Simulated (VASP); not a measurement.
# Shielding tensors and field gradients of Na2SO4

Wanted: the shieldings and field gradients at the nuclei of Na2SO4. The cell has space group Cmcm. The start is a cell from a database of measured crystal structures.

Program: VASP 6.6.1. Level of theory: LDA; plane waves and PAW (S, Na_pv, O), in the first sound run; inputs show where later runs differ. Results are calculated unless marked as measured.

Most raw output is cut from this account.

The database entry behind the starting cell is an old determination (1940), so it need not match the best structure at ambient conditions.

## 1. Starting point

It takes space group Cmcm (No. 63, orthorhombic). Conventional cell: a = 5.590 Å, b = 8.930 Å, c = 6.980 Å, α = 90.00°, β = 90.00°, γ = 90.00°. S has 4 O at 1.51 to 1.52 Å nearest. Na has 6 O at 2.29 to 2.39 Å nearest. Na has 6 O at 2.32 to 2.81 Å nearest. Nearest to O lie 1 S at 1.51 Å and 2 Na at 2.29 to 2.32 Å. Nearest to O lie 1 S at 1.52 Å and 4 Na at 2.39 to 2.81 Å. Farther neighbours and most contacts between anions are not listed.

## 2. Ground state

Linear response needs an insulator, so the gap is checked first.

Input file INCAR:

```
SYSTEM = Na2SO4
PREC = Accurate
ENCUT = 520
EDIFF = 1E-07
NELM = 100
ISMEAR = 0
SIGMA = 0.01
LREAL = .FALSE.
ALGO = Normal
GGA = CA
NBANDS = 58
LORBIT = 11
LWAVE = .FALSE.
LCHARG = .FALSE.
KPAR = 4
NCORE = 2
```

Input file POSCAR:

```
Na2SO4
1.0
    2.7950000000     -4.4650000000      0.0000000000
    2.7950000000      4.4650000000      0.0000000000
    0.0000000000      0.0000000000      6.9800000000
S Na O
2 4 8
Direct
    0.8470000000      0.1530000000      0.7500000000
    0.1530000000      0.8470000000      0.2500000000
    0.5000000000      0.5000000000      0.5000000000
    0.5000000000      0.5000000000      0.0000000000
    0.1850000000      0.8150000000      0.7500000000
    0.8150000000      0.1850000000      0.2500000000
    0.2500000000      0.7500000000      0.4280000000
    0.7500000000      0.2500000000      0.9280000000
    0.7500000000      0.2500000000      0.5720000000
    0.2500000000      0.7500000000      0.0720000000
    0.2730000000      0.1670000000      0.2500000000
    0.7270000000      0.8330000000      0.7500000000
    0.1670000000      0.2730000000      0.7500000000
    0.8330000000      0.7270000000      0.2500000000
```

Input file KPOINTS:

```
Automatic mesh
0
Gamma
4 4 3
0 0 0
```

The projector-augmented-wave data sets are S, Na_pv and O (PBE family, release 64).

The run is started by

```
> mpirun -np 8 vasp_std
```

Run time: 44 s. Hardware: 8 MPI ranks of AMD EPYC 7R43, shared host; peak memory 1.5 GiB; 5.8 min of CPU time.

The gap is read on the k-mesh alone, so it is an upper bound where the band edges lie off the mesh. The PAW data sets were made with PBE, though LDA sets exist; this is a small mismatch.

A gap read on the k-mesh alone can miss the band edges.

This step gave:

```yaml
free_energy_toten: -86.8185 eV
fermi_energy: 0.6058 eV
pressure: -8.058 GPa
gap_on_the_k_mesh: 4.725 eV
least_direct_gap_on_the_k_mesh: 4.930 eV
```

The cell has a gap of 4.72 eV on this mesh and a pressure of -8.1 GPa, which holds the misfit of the given cell and coordinates with this functional, and any error of cutoff, mesh and data sets. Forces of up to 1.9 eV/Å remain in these settings, which points to faulty coordinates in the entry.

## 3. Shielding tensors

This step: chemical shifts by linear response (GIPAW), LDA; plane waves and PAW (S, Na_pv, O) (VASP 6.6.1).

LCHIMAG computes the induced currents by linear response. It needs tightly converged orbitals and a cutoff well above the default; LEFG adds the field gradients at no cost.

Input file INCAR:

```
SYSTEM = Na2SO4
PREC = Accurate
ENCUT = 520
EDIFF = 1E-08
NELM = 100
ISMEAR = 0
SIGMA = 0.01
LREAL = Auto
ALGO = Normal
GGA = CA
NBANDS = 58
LWAVE = .FALSE.
LCHARG = .FALSE.
KPAR = 8
LCHIMAG = .TRUE.
LEFG = .TRUE.
DQ = 0.001
ICHIBARE = 1
LNMR_SYM_RED = .TRUE.
```

POSCAR is that of step 2.

Input file KPOINTS:

```
Automatic mesh
0
Gamma
4 4 4
0 0 0
```

Potentials, in the order of the species: S, Na_pv and O (LDA family, release 64).

The run is started by

```
> mpirun -np 8 vasp_std
```

Elapsed: 32 min, on 8 MPI ranks; peak memory 7.5 GiB; 4.2 h of CPU time.

The atoms bear forces, and field gradients depend strongly on their positions.

This step gave:

```
free energy (TOTEN)            : -86.9165 eV
Fermi energy                   : 0.6451 eV
pressure                       : -9.041 GPa
gap on the k-mesh              : 4.721 eV
least direct gap on the k-mesh : 4.927 eV
```

Valence and core; the G = 0 term is that of a spherical sample. NMR shielding, by row:

```tsv
atom	isotropic shielding (ppm)	span (ppm)	skew	isotropic shielding without the G = 0 term (ppm)
S1	88.85	38.23	0.2568	81.36
S2	88.85	38.23	0.2568	81.36
Na3	541.6	12.15	0.455	534.1
Na4	541.6	12.15	0.455	534.1
Na5	556.2	42	0.1485	548.7
Na6	556.2	42	0.1485	548.7
O7	48.44	132.3	0.9784	40.94
O8	48.44	132.3	0.9784	40.94
O9	48.44	132.3	0.9784	40.94
O10	48.44	132.3	0.9784	40.94
O11	57.58	154.2	0.9303	50.09
O12	57.58	154.2	0.9303	50.09
O13	57.58	154.2	0.9303	50.09
O14	57.58	154.2	0.9303	50.09
```

Electric field gradients, by row:

```tsv
atom	Vxx (V/Å²)	Vyy (V/Å²)	Vzz (V/Å²)	asymmetry
S1	2.049	0.398	-2.447	0.675
S2	2.049	0.398	-2.447	0.675
Na3	3.208	2.976	-6.185	0.038
Na4	3.208	2.976	-6.185	0.038
Na5	10.89	2.32	-13.21	0.649
Na6	10.89	2.32	-13.21	0.649
O7	-74.67	-67.69	142.4	0.049
O8	-74.67	-67.69	142.4	0.049
O9	-74.67	-67.69	142.4	0.049
O10	-74.67	-67.69	142.4	0.049
O11	-74.97	-63.81	138.8	0.08
O12	-74.97	-63.81	138.8	0.08
O13	-74.97	-63.81	138.8	0.08
O14	-74.97	-63.81	138.8	0.08
```

## 4. What came out

```json
{"S, isotropic shielding": "88.9 ppm", "Na, isotropic shielding": "541.6, 556.2 ppm", "O, isotropic shielding": "48.4, 57.6 ppm"}
```

What this shows: At LDA the isotropic shieldings are S 88.9 ppm; Na 541.6, 556.2 ppm; O 48.4, 57.6 ppm. The widest tensor is that of O11, with a span (largest less smallest principal value) of 154 ppm. The largest field gradient is Vzz = 142 V/Å² at O7. Shifts were not obtained, since a shift is the shielding of a reference compound, computed alike, less these values; differences between sites of one element need no reference, and the more shielded site has the lower shift. The G = 0 term is the part set by the sample's shape, taken here for a sphere. No finer mesh was run. The cell has space group Cmcm. The given cell is kept, although it stands at -9.0 GPa at LDA and ENCUT = 520 eV, which holds the mismatch of the given cell with this functional and any basis-set error. The atoms weren't relaxed and carry forces of up to 2.2 eV/Å at LDA in the first shielding run, so the numbers belong to the given coordinates, and a relaxation would change them. So large a force or stress means that the entry has faulty coordinates, and the values can't be taken for those of the compound.

[Lines on the potential files, build, host, timing and source positions are cut from VASP's logs without a mark.]

[Logs are printed without paths, hosts, clocks, repeated set-up lines and the standing remarks that a program may print on its own settings, such as how far it seeks lower states.]

[Hosts, paths, dates, database ids (printed as entryN), source tags and the programs' standing remarks are cut or masked in the printed files.]
